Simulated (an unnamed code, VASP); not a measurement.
# GaP in two plane-wave programs, part 3 of 3

One calculation is typed for both programs; each brings its own data sets. How far apart do they land? The structure shown comes from an earlier run, which isn't shown and may have moved the atoms alone.

VASP 6.6.1 and the unnamed code.

So far: Starting point; the unnamed code: elastic constants, LDA; VASP: elastic constants, LDA; Side by side.

### Step 5. The unnamed code: elastic constants, PBEsol

Level of this step: the unnamed code beside VASP: Kohn-Sham DFT, plane waves, PBEsol (unnamed code).

Elastic constants are differences of stresses under small strains, so they test the stress and the mesh. The cell compared in this pair holds 40.21 Å³, against 39.18 Å³ for the pair before.

The structure shown comes from an earlier run, which isn't shown and may have moved the atoms alone.

input.yaml

```yaml
crystal:
  lattice:
    - [0.0, 2.7192251043, 2.7192251043]
    - [2.7192251043, 0.0, 2.7192251043]
    - [2.7192251043, 2.7192251043, 0.0]
  atoms:
    - { symbol: Ga, position: [0.0, 0.0, 0.0] }
    - { symbol: P, position: [0.25, 0.25, 0.25] }
kpoints:
  mp_grid: { grid: [8, 8, 8] }
hamiltonian:
  xc: pbesol
scf:
  occupations: { method: gaussian, width: 0.02 }
output:
  forces: true
  stress: true
  eigenvalues: true
elastic:
  mode: relaxed_ion
  stencil: two_point
```

The run is started by

```bash
dft run input.yaml --threads 4 --pin off --max-ram 8192MiB --backend cpu --events-out ev --progress --plain --runs-dir out
```

Numbers of over 12 decimals in the logs are rounded to 6 here.

The log of the run:

```text
[...]
Crystal: 2 atoms, lattice volume = 40.213 Å³
Basis set: ecut = 420 eV, 749 PW (Γ), exchange–correlation on 54×54×54 points (8 copies of the dense FFT grid, shifted against one another)
Bands: 13, of which v1, the nominal top of the filled ones, is band 9 counted from 1 (8 counted from 0)
Symmetry: 24 space group operations
[...]
k-points: 29 of 512 (time reversal used)
[...]
2.000e-3       0.2684       -4484.0547020       7   13956    817   relax 0 steps, max|allowed force component| 8.33e-17 eV/Å
[...]
δ    σ_23 (GPa)             F (eV)   n_scf  n_hpsi   n_pw
    -2.000e-3      -0.1349       -4484.0547316       3   16721    817   relax 3 steps, max|allowed force component| 1.54e-9 eV/Å
     2.000e-3       0.1349       -4484.0547316       3   16945    817   relax 2 steps, max|allowed force component| 1.47e-8 eV/Å
[key lines of the parts left out:]
SCF converged after 9 iterations
Free energy (F): -4484.054763 eV
Fermi energy:    7.829403 eV
P = ⅓ Tr σ = 0.0010 GPa (0.010 kbar)
```

Elapsed: 20 s, on 4 threads of Arm Neoverse N1, shared host; peak memory 0.39 GiB.

### Step 6. VASP: elastic constants, PBEsol

The same cell, functional, mesh and smearing now go to VASP, with its own data sets.

INCAR

```
SYSTEM = GaP
PREC = Accurate
ENCUT = 500
EDIFF = 1E-08
NELM = 120
ISMEAR = 0
SIGMA = 0.02
LREAL = .FALSE.
ALGO = Normal
GGA = PS
NBANDS = 15
LORBIT = 11
LWAVE = .FALSE.
LCHARG = .FALSE.
ISIF = 3
IBRION = 6
NFREE = 2
POTIM = 0.015
NSW = 1
LASPH = .TRUE.
GGA_COMPAT = .FALSE.
EFERMI = MIDGAP
KPAR = 2
```

POSCAR

```
GaP
1.0
    0.0000000000      2.7192251043      2.7192251043
    2.7192251043      0.0000000000      2.7192251043
    2.7192251043      2.7192251043      0.0000000000
Ga P
1 1
Direct
    0.0000000000      0.0000000000      0.0000000000
    0.2500000000      0.2500000000      0.2500000000
```

KPOINTS

```
Automatic mesh
0
Gamma
8 8 8
0 0 0
```

Potentials, in the order of the species: Ga_d and P (PBE family, release 64).

The run is started by

```bash
mpirun -np 2 vasp_std
```

The log of the run:

```text
[banner, memory and clock lines left out]
running    2 mpi-ranks, on    1 nodes
[...]
[... a notice as in an earlier step ...]

 LDA part: xc-table for (Slater+PW92), standard interpolation
 POSCAR, INCAR and KPOINTS ok, starting setup
[...]
entering main loop
       N       E                     dE             d eps       ncg     rms          rms(c)
DAV:   1     0.788054085462E+02    0.78805E+02   -0.88068E+03   886   0.167E+03
DAV:   2    -0.415109579364E+01   -0.82957E+02   -0.79666E+02   996   0.307E+02
DAV:   3    -0.101143846710E+02   -0.59633E+01   -0.59415E+01  1087   0.678E+01
DAV:   4    -0.102068629021E+02   -0.92478E-01   -0.92458E-01  1100   0.920E+00
[...]
DAV:  14    -0.992101819418E+01    0.11034E-07   -0.44280E-09   848   0.801E-04    0.819E-04
DAV:  15    -0.992101818254E+01    0.11648E-07   -0.17451E-09   659   0.330E-04    0.450E-05
DAV:  16    -0.992101818156E+01    0.97725E-09   -0.39287E-10   561   0.294E-04
   1 F= -.99210182E+01 E0= -.99210182E+01  d E =0.000000E+00
[... from here on, the cycles between the ionic steps are left out ...]
   2 F= -.99169961E+01 E0= -.99169961E+01  d E =0.000000E+00
   9 F= -.99184560E+01 E0= -.99184560E+01  d E =0.000000E+00
  10 F= -.99184570E+01 E0= -.99184570E+01  d E =0.000000E+00
  11 F= -.99184560E+01 E0= -.99184560E+01  d E =0.000000E+00
  12 F= -.99184570E+01 E0= -.99184570E+01  d E =0.000000E+00
  13 F= -.99184560E+01 E0= -.99184560E+01  d E =0.000000E+00
  14 F= -.99198872E+01 E0= -.99198872E+01  d E =0.000000E+00
  15 F= -.99198872E+01 E0= -.99198872E+01  d E =0.000000E+00
  16 F= -.99198962E+01 E0= -.99198962E+01  d E =0.000000E+00
  17 F= -.99198961E+01 E0= -.99198961E+01  d E =0.000000E+00
 Finite differences progress:
  Degree of freedom:   8/  8
  Displacement:        2/  2
  Total:              16/ 16
```

From OUTCAR (step 6):

```text
  Total       -0.0159279     -0.0133976     -0.0133976      0.0000000      0.1139749      0.0000000
  in kB       -0.6346040     -0.5337936     -0.5337936      0.0000000      4.5410289      0.0000000
  external PRESSURE =      -0.5673971 kB  Pullay stress =       0.0000000 kB

 POSITION                                       TOTAL-FORCE (eV/Angst)
 -----------------------------------------------------------------------------------
      0.00000      0.00000      0.00000        -0.149607      0.000000      0.000000
      1.34461      1.35961      1.35961         0.149607      0.000000      0.000000
 -----------------------------------------------------------------------------------
    total drift:                               -0.000000     -0.000000     -0.000000

  FREE ENERGIE OF THE ION-ELECTRON SYSTEM (eV)
  ---------------------------------------------------
  free  energy   TOTEN  =        -9.9198961405 eV

  energy  without entropy=       -9.9198961405  energy(sigma->0) =       -9.91989614

[... 1 part as in an earlier step ...]

[... 2 further parts left out ...]
[key lines of the parts left out:]
E-fermi :   5.4074
```

Levels, forces or a CONTCAR printed for this step are those of its last displaced cell, not of the structure at rest.

### Step 7. Side by side

What differs besides the data sets and the points named for the pairs above, as far as they apply: the unnamed code makes its cores anew for this functional, VASP keeps those of its PBE data sets. Total energies have different zeros and are not compared.

The two programs side by side:

| quantity | unnamed code | VASP | difference |
| --- | --- | --- | --- |
| C11 (GPa) | 134.8 | 134.9 | -0.03 % |
| C22 (GPa) | 134.8 | 134.9 | -0.03 % |
| C33 (GPa) | 134.8 | 134.9 | -0.03 % |
| C12 (GPa) | 60.2 | 59.8 | +0.69 % |
| C13 (GPa) | 60.2 | 59.8 | +0.69 % |
| C23 (GPa) | 60.2 | 59.8 | +0.69 % |
| C44 (GPa) | 67.4 | 67.9 | -0.65 % |
| C55 (GPa) | 67.4 | 67.9 | -0.65 % |
| C66 (GPa) | 67.4 | 67.9 | -0.65 % |

### Step 8. Results

| Item | Value |
| --- | --- |
| difference in C44 (elastic constants, LDA) | -0.39 % |
| difference in C12 (elastic constants, PBEsol) | 0.69 % |

The difference in C12 is 0.69 % (elastic constants, PBEsol), within the 5 % picked in this series as the mark of a large difference. Such differences can come from data sets, numerical settings and the points named under the comparisons, not from the functional's error against experiment.

[Lines on the potential files, build, host, timing and source positions are cut from VASP's logs without a mark.]

[Logs are printed without paths, hosts, clocks, repeated set-up lines and the standing remarks that a program may print on its own settings, such as how far it seeks lower states.]

[Hosts, paths, dates, database ids (printed as entryN), source tags and the programs' standing remarks are cut or masked in the printed files.]

[VASP runs that did not converge can be left out without a line of their own.]
